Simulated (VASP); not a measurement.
# Li3Eu (Fm-3m) in VASP: relaxation of cell and atoms with PBEsol

Aim: the relaxation of cell and atoms of Li3Eu with PBEsol.

All numbers are computed with VASP 6.6.1; they aren't measurements. Logs are shortened: lines on timing, memory, paths and dates and some standing lists are left out, and cuts for length are marked.

### 1 The cell of the first run

It takes space group Fm-3m (No. 225, cubic). Conventional cell: a = 7.742 Å, b = 7.742 Å, c = 7.742 Å, α = 90.00°, β = 90.00°, γ = 90.00°. Within 4.4 Å of Li (site symmetry -43m) lie 10 Li at 3.35 to 3.87 Å and 4 Eu at 3.35 Å. Within 4.4 Å of Li (site symmetry m-3m) lie 8 Li at 3.35 Å and 6 Eu at 3.87 Å. Eu (site symmetry m-3m) has 14 Li at 3.35 to 3.87 Å within 4.4 Å.

### 2 Relaxation of cell and atoms, PBEsol, collinear spin, ferromagnetic start

INCAR

```
PREC = Accurate ; ENCUT = 600
EDIFF = 1E-6 ; ISMEAR = 0
SIGMA = 0.1 ; LREAL = False
LASPH = True ; NELM = 150
ALGO = Normal ; ISIF = 3
LWAVE = False ; LCHARG = False
ISPIN = 2 ; MAGMOM = 0 0 0 7
LORBIT = 11 ; LMAXMIX = 6
GGA = PS ; IBRION = 2
NSW = 60 ; EDIFFG = -0.01
```

KPOINTS

```
regular mesh
0
Gamma
  6 6 6
```

POSCAR

```
Li3Eu
1.0
    0.0000000000      3.8707910000      3.8707910000
    3.8707910000      0.0000000000      3.8707910000
    3.8707910000      3.8707910000      0.0000000000
Li Eu
3 1
Direct
    0.2500000000      0.2500000000      0.2500000000
    0.7500000000      0.7500000000      0.7500000000
    0.5000000000      0.5000000000      0.5000000000
    0.0000000000      0.0000000000      0.0000000000
```

Potentials or basis: VASP PAW PBE potentials, release 64 (Li_sv, Eu).

The run is started by

```bash
$ cat potpaw_PBE.64/Li_sv/POTCAR potpaw_PBE.64/Eu/POTCAR > POTCAR
$ mpirun -np 1 vasp_std > vasp.out
```

OUTCAR:

```text
PREC = Accurate
   ENCUT = 600
   EDIFF = 1E-6
   ISMEAR = 0
   LREAL = False
   LASPH = True
   NELM = 150
   ISIF = 3
   ISPIN = 2
   LORBIT = 11
   GGA = PS
   IBRION = 2
   NSW = 60
   EDIFFG = -0.01

 ion  position               nearest neighbor table
   1  0.250  0.250  0.250-
   2  0.750  0.750  0.750-
   3  0.500  0.500  0.500-
   4  0.000  0.000  0.000-

  LATTYP: Found a face centered cubic cell.
 ALAT       =     7.7415820000

  Lattice vectors:

 A1 = (   0.0000000000,   3.8707910000,   3.8707910000)
 A2 = (   3.8707910000,   0.0000000000,   3.8707910000)
 A3 = (   3.8707910000,   3.8707910000,   0.0000000000)

Analysis of symmetry for initial positions (statically):
=====================================================================
 Subroutine PRICEL returns:
 Original cell was already a primitive cell.

 Routine SETGRP: Setting up the symmetry group for a
 face centered cubic supercell.

 Subroutine GETGRP returns: Found 48 space group operations
 (whereof 48 operations were pure point group operations)
 out of a pool of 48 trial point group operations.

The static configuration has the point symmetry O_h .

Analysis of symmetry for dynamics (positions and initial velocities):
=====================================================================
 Subroutine PRICEL returns:
 Original cell was already a primitive cell.

 Routine SETGRP: Setting up the symmetry group for a
 face centered cubic supercell.

 Subroutine GETGRP returns: Found 48 space group operations
 (whereof 48 operations were pure point group operations)
 out of a pool of 48 trial point group operations.

The dynamic configuration has the point symmetry O_h .

Analysis of structural, dynamic, and magnetic symmetry:
=====================================================================
 Subroutine PRICEL returns:
 Original cell was already a primitive cell.

 Routine SETGRP: Setting up the symmetry group for a
 face centered cubic supercell.

 Subroutine GETGRP returns: Found 48 space group operations
 (whereof 48 operations were pure point group operations)
 out of a pool of 48 trial point group operations.

The overall configuration has the point symmetry O_h .

 Subroutine INISYM returns: Found 48 space group operations
 (whereof 48 operations are pure point group operations),
 and found     1 'primitive' translations

----------------------------------------------------------------------------------------

                                     Primitive cell

  volume of cell :     115.9923

  direct lattice vectors                    reciprocal lattice vectors
     0.000000000  3.870791000  3.870791000    -0.129172564  0.129172564  0.129172564
     3.870791000  0.000000000  3.870791000     0.129172564 -0.129172564  0.129172564
     3.870791000  3.870791000  0.000000000     0.129172564  0.129172564 -0.129172564

  length of vectors
     5.474125129  5.474125129  5.474125129     0.223733445  0.223733445  0.223733445

  position of ions in fractional coordinates (direct lattice)
     0.250000000  0.250000000  0.250000000
     0.750000000  0.750000000  0.750000000
     0.500000000  0.500000000  0.500000000
     0.000000000  0.000000000  0.000000000

  ion indices of the primitive-cell ions
   primitive index   ion index
                 1           1
                 2           2
                 3           3
                 4           4

----------------------------------------------------------------------------------------

 KPOINTS: regular mesh

Automatic generation of k-mesh.
 Grid dimensions read from file:
 generate k-points for:    6    6    6

 Generating k-lattice:

  Cartesian coordinates                     Fractional coordinates (reciprocal lattice)
    -0.021528761  0.021528761  0.021528761     0.166666667  0.000000000  0.000000000
     0.021528761 -0.021528761  0.021528761     0.000000000  0.166666667  0.000000000
     0.021528761  0.021528761 -0.021528761     0.000000000  0.000000000  0.166666667

  Length of vectors
     0.037288907  0.037288907  0.037288907

  Shift w.r.t. Gamma in fractional coordinates (k-lattice)
     0.000000000  0.000000000  0.000000000

 Subroutine IBZKPT returns following result:
 ===========================================

 Found     16 irreducible k-points:

 Following reciprocal coordinates:
            Coordinates               Weight
  0.000000  0.000000  0.000000      1.000000
  0.166667  0.000000  0.000000      8.000000
  0.333333  0.000000  0.000000      8.000000
  0.500000  0.000000  0.000000      4.000000
  0.166667  0.166667  0.000000      6.000000
  0.333333  0.166667  0.000000     24.000000
[... 8 lines left out ...]
 -0.333333  0.333333  0.166667     24.000000
 -0.333333  0.500000  0.166667     12.000000
   k-points           NKPTS =     16   k-points in BZ     NKDIM =     16   number of bands    NBANDS=     21
   number of dos      NEDOS =    301   number of ions     NIONS =      4
   total plane-waves  NPLWV = 110592
   dimension x,y,z NGX =    48 NGY =   48 NGZ =   48
   dimension x,y,z NGXF=    96 NGYF=   96 NGZF=   96
   ions per type =               3   1
   NGX,Y,Z   is equivalent  to a cutoff of  14.58, 14.58, 14.58 a.u.
   NGXF,Y,Z  is equivalent  to a cutoff of  29.15, 29.15, 29.15 a.u.
 SYSTEM =  unknown system
   PREC   = accura    normal or accurate (medium, high low for compatibility)
   ISTART =      0    job   : 0-new  1-cont  2-samecut
   ICHARG =      2    charge: 1-file 2-atom 10-const
   ISPIN  =      2    spin polarized calculation?
   LNONCOLLINEAR =      F non collinear calculations
   LSORBIT =      F    spin-orbit coupling
   LASPH  =      T    aspherical Exc in radial PAW
   ENCUT  =  600.0 eV  44.10 Ry    6.64 a.u.  10.93 10.93 10.93*2*pi/ulx,y,z
   NELM   =    150;   NELMIN=  2; NELMDL= -5     # of ELM steps
   EDIFF  = 0.1E-05   stopping-criterion for ELM
   LREAL  =      F    real-space projection
   EDIFFG = -.1E-01   stopping-criterion for IOM
   NSW    =     60    number of steps for IOM
   IBRION =      2    ionic relax: 0-MD 1-quasi-New 2-CG
   NFREE  =      1    steps in history (QN), initial steepest desc. (CG)
   ISIF   =      3    stress and relaxation
   ISYM   =      2    0-nonsym 1-usesym 2-fastsym
   POTIM  = 0.5000    time-step for ionic-motion
   TEBEG  =    0.0;   TEEND  =   0.0 temperature during run
   PSTRESS=    0.0 pullay stress
   NELECT =      26.0000    total number of electrons
   NUPDOWN=      -1.0000    fix difference up-down
   EMIN   =  10.00;   EMAX   =-10.00  energy-range for DOS
   EFERMI =   0.00;   METHOD = LEGACY
   ISMEAR =     0;   SIGMA  =   0.10  broadening in eV -4-tet -1-fermi 0-gaus
   EFERMI_NEDOS =   21; number of points for ismear=-14 and -15
   IALGO  =     38    algorithm
   IMIX   =      4    mixing-type and parameters
     AMIX     =   0.40;   BMIX     =  1.00
     AMIX_MAG =   1.60;   BMIX_MAG =  1.00
  volume/ion in A,a.u.               =      29.00       195.69
  Fermi-wavevector in a.u.,A,eV,Ry     =   0.994465  1.879267 13.455630  0.988961
  Thomas-Fermi vector in A             =   2.126418
   LORBIT       =     11    0 simple, 1 ext, 2 COOP (PROOUT), +10 PAW based schemes
   GGA     = PS    functional components
   LHFCALC =     F    Hartree Fock is set to
   AEXX    =    0.0000 exact exchange contribution
   IVDW    =     0    specifies the selected vdW correction
   LEPSILON=     F    determine dielectric tensor
   LRPA    =     F    only Hartree local field effects (RPA)
 conjugate gradient relaxation of ions
 spin polarized calculation
 Gauss-broadening in eV      SIGMA  =   0.10
  energy-cutoff  :      600.00
  volume of cell :      115.99
 maximum number of plane-waves:      3892
 NGX is ok and might be reduce to    48
   NGX = 21   NGY = 21   NGZ = 21

--------------------------------------- Ionic step        1  -------------------------------------------

 number of electron      26.0000010 magnetization       7.5247944

 Free energy of the ion-electron system (eV)
  ---------------------------------------------------
  ext. energy  EPLUGINS =         0.00000000
  ---------------------------------------------------
  free energy    TOTEN  =       -17.04881679 eV

  energy without entropy =      -17.02928460  energy(sigma->0) =      -17.03905070

------------------------ aborting loop because EDIFF is reached ----------------------------------------

  FORCE on cell =-STRESS in cart. coord.  units (eV):
  Direction    XX          YY          ZZ          XY          YZ          ZX
  --------------------------------------------------------------------------------------
  -------------------------------------------------------------------------------------
  Total       -0.7080174     -0.7080174     -0.7080174      0.0000000      0.0000000      0.0000000
  in kB       -9.7796961     -9.7796961     -9.7796961      0.0000000      0.0000000      0.0000000
  external PRESSURE =      -9.7796961 kB  Pullay stress =       0.0000000 kB
[... 175 lines left out ...]
  energy  without entropy=      -17.0591093389  energy(sigma->0) =      -17.06915398

--------------------------------------- Ionic step        6  -------------------------------------------

 number of electron      25.9999994 magnetization       7.6526090

 Free energy of the ion-electron system (eV)
  ---------------------------------------------------
  ext. energy  EPLUGINS =         0.00000000
  ---------------------------------------------------
  free energy    TOTEN  =       -17.07979090 eV

  energy without entropy =      -17.05977777  energy(sigma->0) =      -17.06978434

 E-fermi :   0.9842     XC(G=0):  -7.6877

 val. band max:        0.9649248071   @ k =   0.5000   0.3333   0.1667
 cond. band min:       1.0007348665   @ k =   0.3333   0.1667   0.0000
 fundamental gap:      0.0358100594
 Fermi energy:         0.9842187576

 spin component 1

 k-point     1 :       0.0000    0.0000    0.0000
  band No.  band energies     occupation
      1     -44.9422      1.00000
      2     -44.9404      1.00000
      3     -44.6366      1.00000
      4     -40.6423      1.00000
      5     -19.4399      1.00000
      6     -19.4399      1.00000
[... 357 lines left out ...]
      4     -40.6421      1.00000
      5     -19.4522      1.00000
      6     -19.4486      1.00000
[... 13 lines left out ...]
     20       2.9953      0.00000
     21       3.0202      0.00000
 Fermi energy:         0.9842187576

 spin component 2

 k-point     1 :       0.0000    0.0000    0.0000
  band No.  band energies     occupation
      1     -44.9087      1.00000
      2     -44.9070      1.00000
      3     -44.6301      1.00000
      4     -37.5149      1.00000
      5     -17.1229      1.00000
      6     -17.1229      1.00000
[... 404 lines left out ...]
  FREE ENERGIE OF THE ION-ELECTRON SYSTEM (eV)
  ---------------------------------------------------
  free  energy   TOTEN  =       -17.0797909028 eV

  energy  without entropy=      -17.0597777678  energy(sigma->0) =      -17.06978434

 reached required accuracy - stopping structural energy minimisation

 total charge

# of ion       s       p       d       f       tot
--------------------------------------------------
    1        2.038   0.044   0.000   0.000   2.083
    2        2.038   0.044   0.000   0.000   2.083
    3        2.030   0.040   0.000   0.000   2.070
    4        2.065   5.709   0.252   6.680  14.707
--------------------------------------------------
tot          8.172   5.838   0.252   6.680  20.942

 magnetization (x)

# of ion       s       p       d       f       tot
--------------------------------------------------
    1        0.006   0.010   0.000   0.000   0.015
    2        0.006   0.010   0.000   0.000   0.015
    3       -0.001   0.007   0.000   0.000   0.005
    4       -0.002  -0.091   0.130   6.678   6.715
--------------------------------------------------
tot          0.008  -0.065   0.130   6.678   6.751
```

It took 51 min on 1 thread of Oxide Virtual Turin-like, shared host; peak memory 0.44 GiB.

Results:

- Free energy: -17.0798 eV
- Relaxed volume: 26.73 Å³/atom
- Relaxed cell: a = 5.327 Å, b = 5.327 Å, c = 5.327 Å, α = 60.00°, β = 60.00°, γ = 60.00°
- Space group after relaxing (to 0.1 Å): Fm-3m (No. 225)
- Energy gained by relaxing: 7.7 meV/atom
- Ionic steps: 6
- Pressure after relaxing: 0.0 GPa
- Net moment: 7.65 μB per cell
- Site moments: Li +0.01; Eu +6.71 μB
- Valence electrons inside the program's atomic spheres: Li 2.08, 2.07 (each value once); Eu 14.71

Step by step:
| step | energy change (eV) | largest force (eV/Å) | pressure (GPa) | volume (Å³) |
| --- | --- | --- | --- | --- |
| 1 | 0.0000 | 0.0000 | -0.98 | 115.99 |
| 2 | -0.0157 | 0.0000 | -0.69 | 113.05 |
| 3 | -0.0278 | 0.0000 | -0.21 | 109.43 |
| 4 | -0.0301 | 0.0000 | -0.11 | 108.00 |
| 5 | -0.0304 | 0.0000 | 0.18 | 105.17 |
| 6 | -0.0310 | 0.0000 | -0.03 | 106.90 |

Final structure:
```
CELL_PARAMETERS angstrom
0.00000 3.76694 3.76694
3.76694 0.00000 3.76694
3.76694 3.76694 0.00000
ATOMIC_POSITIONS crystal
Li 0.25000 0.25000 0.25000
Li 0.75000 0.75000 0.75000
Li 0.50000 0.50000 0.50000
Eu 0.00000 0.00000 0.00000
```

Caveat: the cutoff is under 1.25 times the usual one of these potentials, so pressure, stress and relaxed cells hold a basis-set (Pulay) error; the PAW data sets were made with another functional, which shifts forces and pressure a little; spin-orbit coupling is left out, which moves the levels of the heavy elements; semilocal functionals describe open f shells poorly, which spoils levels, moments and volumes.
